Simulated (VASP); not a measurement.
# ZrHg (P4/mmm) in VASP: a series of runs, part 2 of 2

VASP 6.6.1. Earlier steps stand in the parts before.

## 3. Single point, PBEsol (uniaxial strain along c: -1.5 %)

Contents of INCAR:

```
PREC = Accurate
ENCUT = 520
EDIFF = 1E-6
ISMEAR = 0
SIGMA = 0.1
LREAL = False
LASPH = True
NELM = 60
ALGO = Fast
ISIF = 2
LWAVE = False
LCHARG = False
GGA = PS
NBANDS = 19
```

Contents of KPOINTS:

```
Automatic mesh
0
Gamma
  14 14 10
```

Contents of POSCAR:

```
ZrHg
1.0
    3.1143822890      0.0000000000      0.0000000000
    0.0000000000      3.1143822890      0.0000000000
    0.0000000000      0.0000000000      4.1891930960
Zr Hg
1 1
Direct
    0.5000000000      0.5000000000      0.5000000000
    0.0000000000      0.0000000000      0.0000000000
```

Potentials or basis: VASP PAW PBE potentials, release 64 (Zr_sv, Hg).

Started as:

```bash
cat potpaw_PBE.64/Zr_sv/POTCAR potpaw_PBE.64/Hg/POTCAR > POTCAR
mpirun -np 1 vasp_std > vasp.out
```

OUTCAR:

```text
PREC = Accurate
   ENCUT = 520
   EDIFF = 1E-6
   ISMEAR = 0
   LREAL = False
   LASPH = True
   NELM = 60
   ISIF = 2
   GGA = PS

 ion  position               nearest neighbor table
   1  0.500  0.500  0.500-   2 3.04   2 3.04   2 3.04   2 3.04   2 3.04   2 3.04   2 3.04   2 3.04

   2  0.000  0.000  0.000-   1 3.04   1 3.04   1 3.04   1 3.04   1 3.04   1 3.04   1 3.04   1 3.04

  LATTYP: Found a simple tetragonal cell.
 ALAT       =     3.1143822890
 C/A-ratio  =     1.3451120342

  Lattice vectors:

 A1 = (   3.1143822890,   0.0000000000,   0.0000000000)
 A2 = (   0.0000000000,   3.1143822890,   0.0000000000)
 A3 = (   0.0000000000,   0.0000000000,   4.1891930960)

Analysis of symmetry for initial positions (statically):
=====================================================================
 Subroutine PRICEL returns:
 Original cell was already a primitive cell.

 Routine SETGRP: Setting up the symmetry group for a
 simple tetragonal supercell.

 Subroutine GETGRP returns: Found 16 space group operations
 (whereof 16 operations were pure point group operations)
 out of a pool of 16 trial point group operations.

[... 155 lines left out ...]

 Free energy of the ion-electron system (eV)
  ---------------------------------------------------
  ext. energy  EPLUGINS =         0.00000000
  ---------------------------------------------------
  free energy    TOTEN  =       -10.25366111 eV

  energy without entropy =      -10.24151620  energy(sigma->0) =      -10.24758865

 E-fermi :   7.2638     XC(G=0): -11.8988

 val. band max:        7.2628678588   @ k =   0.2857   0.2143   0.5000
 cond. band min:       7.2713198429   @ k =   0.2857   0.0714   0.2000
 fundamental gap:      0.0084519841
 Fermi energy:         7.2637547263

 k-point     1 :       0.0000    0.0000    0.0000
  band No.  band energies     occupation
      1     -41.5402      2.00000
      2     -19.7304      2.00000
      3     -19.2174      2.00000
      4     -19.2174      2.00000
      5      -1.7930      2.00000
      6      -1.1185      2.00000
[... 505 lines left out ...]
      6      -0.4663      2.00000
[... 11 lines left out ...]
     18      15.7359      0.00000
     19      17.5208      0.00000

 [... further k-points ...]
[... 5 lines left out ...]
  --------------------------------------------------------------------------------------
  -------------------------------------------------------------------------------------
  Total        0.2938503      0.2938503      0.5894168      0.0000000      0.0000000      0.0000000
  in kB       11.5867716     11.5867716     23.2412189      0.0000000      0.0000000      0.0000000
  external PRESSURE =      15.4715874 kB  Pullay stress =       0.0000000 kB

 VOLUME and BASIS-vectors are now :
 -----------------------------------------------------------------------------
  energy-cutoff  :      520.00
  volume of cell :       40.63
      direct lattice vectors                 reciprocal lattice vectors
     3.114382289  0.000000000  0.000000000     0.321090960  0.000000000  0.000000000
     0.000000000  3.114382289  0.000000000     0.000000000  0.321090960  0.000000000
     0.000000000  0.000000000  4.189193096     0.000000000  0.000000000  0.238709455

 POSITION                                       TOTAL-FORCE (eV/Angst)
 -----------------------------------------------------------------------------------
      1.55719      1.55719      2.09460         0.000000      0.000000      0.000000
      0.00000      0.00000      0.00000         0.000000      0.000000      0.000000
 -----------------------------------------------------------------------------------
    total drift:                                0.000000      0.000000     -0.000000

  FREE ENERGIE OF THE ION-ELECTRON SYSTEM (eV)
  ---------------------------------------------------
  free  energy   TOTEN  =       -10.2536611088 eV

  energy  without entropy=      -10.2415161990  energy(sigma->0) =      -10.24758865
```

OSZICAR:

```text
N       E                     dE             d eps       ncg     rms          rms(c)
DAV:   1     0.203320655214E+03    0.20332E+03   -0.13231E+04  8328   0.127E+03
DAV:   2    -0.113185019445E+01   -0.20445E+03   -0.19892E+03  8900   0.357E+02
DAV:   3    -0.107479441057E+02   -0.96161E+01   -0.95019E+01 13749   0.684E+01
DAV:   4    -0.109843207183E+02   -0.23638E+00   -0.23553E+00  9874   0.748E+00
DAV:   5    -0.109879325859E+02   -0.36119E-02   -0.36115E-02 10671   0.822E-01    0.122E+01
RMM:   6    -0.103593920232E+02    0.62854E+00   -0.10670E+00  8474   0.793E+00    0.642E+00
RMM:   7    -0.102566439652E+02    0.10275E+00   -0.27963E-01  9311   0.310E+00    0.180E+00
RMM:   8    -0.102537542987E+02    0.28897E-02   -0.35752E-02 10792   0.109E+00    0.870E-01
RMM:   9    -0.102533178120E+02    0.43649E-03   -0.70011E-03 11303   0.670E-01    0.857E-02
RMM:  10    -0.102535308138E+02   -0.21300E-03   -0.22331E-03 12355   0.287E-01    0.805E-02
RMM:  11    -0.102536131630E+02   -0.82349E-04   -0.67049E-04 12572   0.153E-01    0.509E-02
RMM:  12    -0.102536426144E+02   -0.29451E-04   -0.24869E-04 12294   0.111E-01    0.288E-02
RMM:  13    -0.102536529040E+02   -0.10290E-04   -0.91201E-05 12195   0.559E-02    0.773E-03
RMM:  14    -0.102536582325E+02   -0.53285E-05   -0.36792E-05 10676   0.296E-02    0.910E-03
RMM:  15    -0.102536605388E+02   -0.23063E-05   -0.16666E-05  8885   0.174E-02    0.990E-03
RMM:  16    -0.102536611088E+02   -0.56995E-06   -0.92996E-06  8286   0.151E-02
   1 F= -.10253661E+02 E0= -.10247589E+02  d E =-.121449E-01
```

Run time: 73 s. Hardware: 1 thread of Intel Xeon Platinum 8488C (Sapphire Rapids), shared host; peak memory 0.28 GiB.

What came out:

```
Free energy            : -10.2537 eV
Pressure               : 1.5 GPa
Band gap on the k mesh : zero (band 12 reaches 8.11 eV, above the bottom of band 13 at 6.63 eV)
```

Stress tensor (GPa, compression positive):
```
1.16 0.00 0.00
0.00 1.16 0.00
0.00 0.00 2.32
```

Levels at points of the mesh, in eV from the Fermi level:
```csv
k point,band 8,band 9,band 10,band 11,band 12,band 13,band 14,band 15,band 16,band 17
"(0.00, 0.00, 0.00)",-7.15,-7.15,-6.69,-0.86,-0.58,1.53,3.42,3.42,4.47,8.00
"(0.50, 0.00, 0.00)",-7.22,-6.97,-3.80,-3.66,-1.49,-0.64,1.76,3.19,6.32,7.40
"(0.50, 0.50, 0.00)",-7.64,-6.06,-2.93,0.52,0.52,1.70,1.70,1.94,4.67,6.00
"(0.00, 0.00, 0.50)",-7.04,-6.67,-6.34,-4.53,-1.21,1.24,1.97,1.97,4.35,11.77
"(0.50, 0.00, 0.50)",-7.11,-7.05,-4.27,-1.38,-0.47,-0.08,2.56,3.17,3.47,5.28
"(0.50, 0.50, 0.50)",-6.85,-6.05,-2.84,-2.20,-2.20,0.06,2.86,6.01,6.97,6.97
```

Caveat: the cell differs from its parent crystal (uniaxial strain along c: -1.5 %); the PAW data sets were made with another functional, which shifts forces and pressure a little; spin-orbit coupling is left out, which moves the levels of the heavy elements.

## 4. Single point, PBEsol (uniaxial strain along c: +1.5 %, then relaxed in part)

Contents of INCAR:

```
  PREC = Accurate
  ENCUT = 520
  EDIFF = 1E-7
  ISMEAR = 0
  SIGMA = 0.1
  LREAL = F
  LASPH = T
  NELM = 80
  ALGO = Fast
  ISIF = 2
  LWAVE = F
  LCHARG = F
  GGA = PS
  NBANDS = 19
```

Contents of KPOINTS:

```
regular mesh
0
Gamma
  14 14 10
```

Contents of POSCAR:

```
ZrHg
1.0
    3.0840929521      0.0000000000      0.0000000000
    0.0000000000      3.0840929521      0.0000000000
    0.0000000000      0.0000000000      4.3167827334
Zr Hg
1 1
Direct
    0.5000000000      0.5000000000      0.5000000000
    0.0000000000      0.0000000000      0.0000000000
```

Started as:

```bash
cat potpaw_PBE.64/Zr_sv/POTCAR potpaw_PBE.64/Hg/POTCAR > POTCAR
mpirun -np 1 vasp_std > vasp.out
```

Wall time 86 s (1 thread of Intel Xeon Platinum 8488C (Sapphire Rapids), shared host); peak memory 0.28 GiB.

It converged, with:

* Free energy: -10.2549 eV
* Pressure: -0.1 GPa
* Band gap on the k mesh: zero (band 12 reaches 8.00 eV, above the bottom of band 13 at 6.51 eV)

Stress tensor (GPa, compression positive):
```
 0.41  0.00  0.00
 0.00  0.41  0.00
 0.00  0.00 -1.11
```

Levels at points of the mesh, in eV from the Fermi level:
| k point | band 9 | band 10 | band 11 | band 12 | band 13 | band 14 | band 15 | band 16 |
| --- | --- | --- | --- | --- | --- | --- | --- | --- |
| (0.00, 0.00, 0.00) | -7.09 | -6.61 | -0.96 | -0.79 | 1.08 | 3.42 | 3.42 | 4.59 |
| (0.50, 0.00, 0.00) | -6.92 | -3.72 | -3.51 | -1.67 | -0.65 | 1.89 | 3.26 | 6.40 |
| (0.50, 0.50, 0.00) | -5.98 | -2.78 | 0.65 | 0.65 | 1.53 | 1.53 | 2.05 | 4.34 |
| (0.00, 0.00, 0.50) | -6.60 | -6.47 | -4.57 | -1.25 | 0.87 | 2.15 | 2.15 | 4.50 |
| (0.50, 0.00, 0.50) | -7.02 | -4.15 | -1.45 | -0.57 | -0.05 | 2.53 | 2.98 | 3.53 |
| (0.50, 0.50, 0.50) | -5.97 | -2.85 | -2.09 | -2.09 | 0.25 | 2.67 | 6.19 | 6.97 |

Caveat: the cell differs from its parent crystal (uniaxial strain along c: +1.5 %, then relaxed in part); the PAW data sets were made with another functional, which shifts forces and pressure a little; spin-orbit coupling is left out, which moves the levels of the heavy elements.

## 5. The runs side by side

```csv
cell,further INCAR settings,gap on the mesh (eV),pressure (GPa)
"a = 3.123, b = 3.123, c = 4.189 Å, 2 atoms",ALGO = Fast; EDIFF = 1e-06; NBANDS = 19,none,0.9
"a = 3.114, b = 3.114, c = 4.189 Å, 2 atoms",ALGO = Fast; EDIFF = 1e-06; NBANDS = 19,none,1.5
"a = 3.084, b = 3.084, c = 4.317 Å, 2 atoms",ALGO = Fast; EDIFF = 1e-07; NBANDS = 19,none,-0.1
```

Alike in all rows: task single point; level PBEsol; potentials or basis VASP PAW PBE potentials, release 64 (Zr_sv, Hg); no spin polarisation; k mesh 14 × 14 × 10; cutoff (eV) 520; smearing gaussian 0.1 eV.

Caveats: the PAW data sets were made with another functional, which shifts forces and pressure a little; spin-orbit coupling is left out, which moves the levels of the heavy elements.

Absolute energies hang on the potentials; compare differences alone.
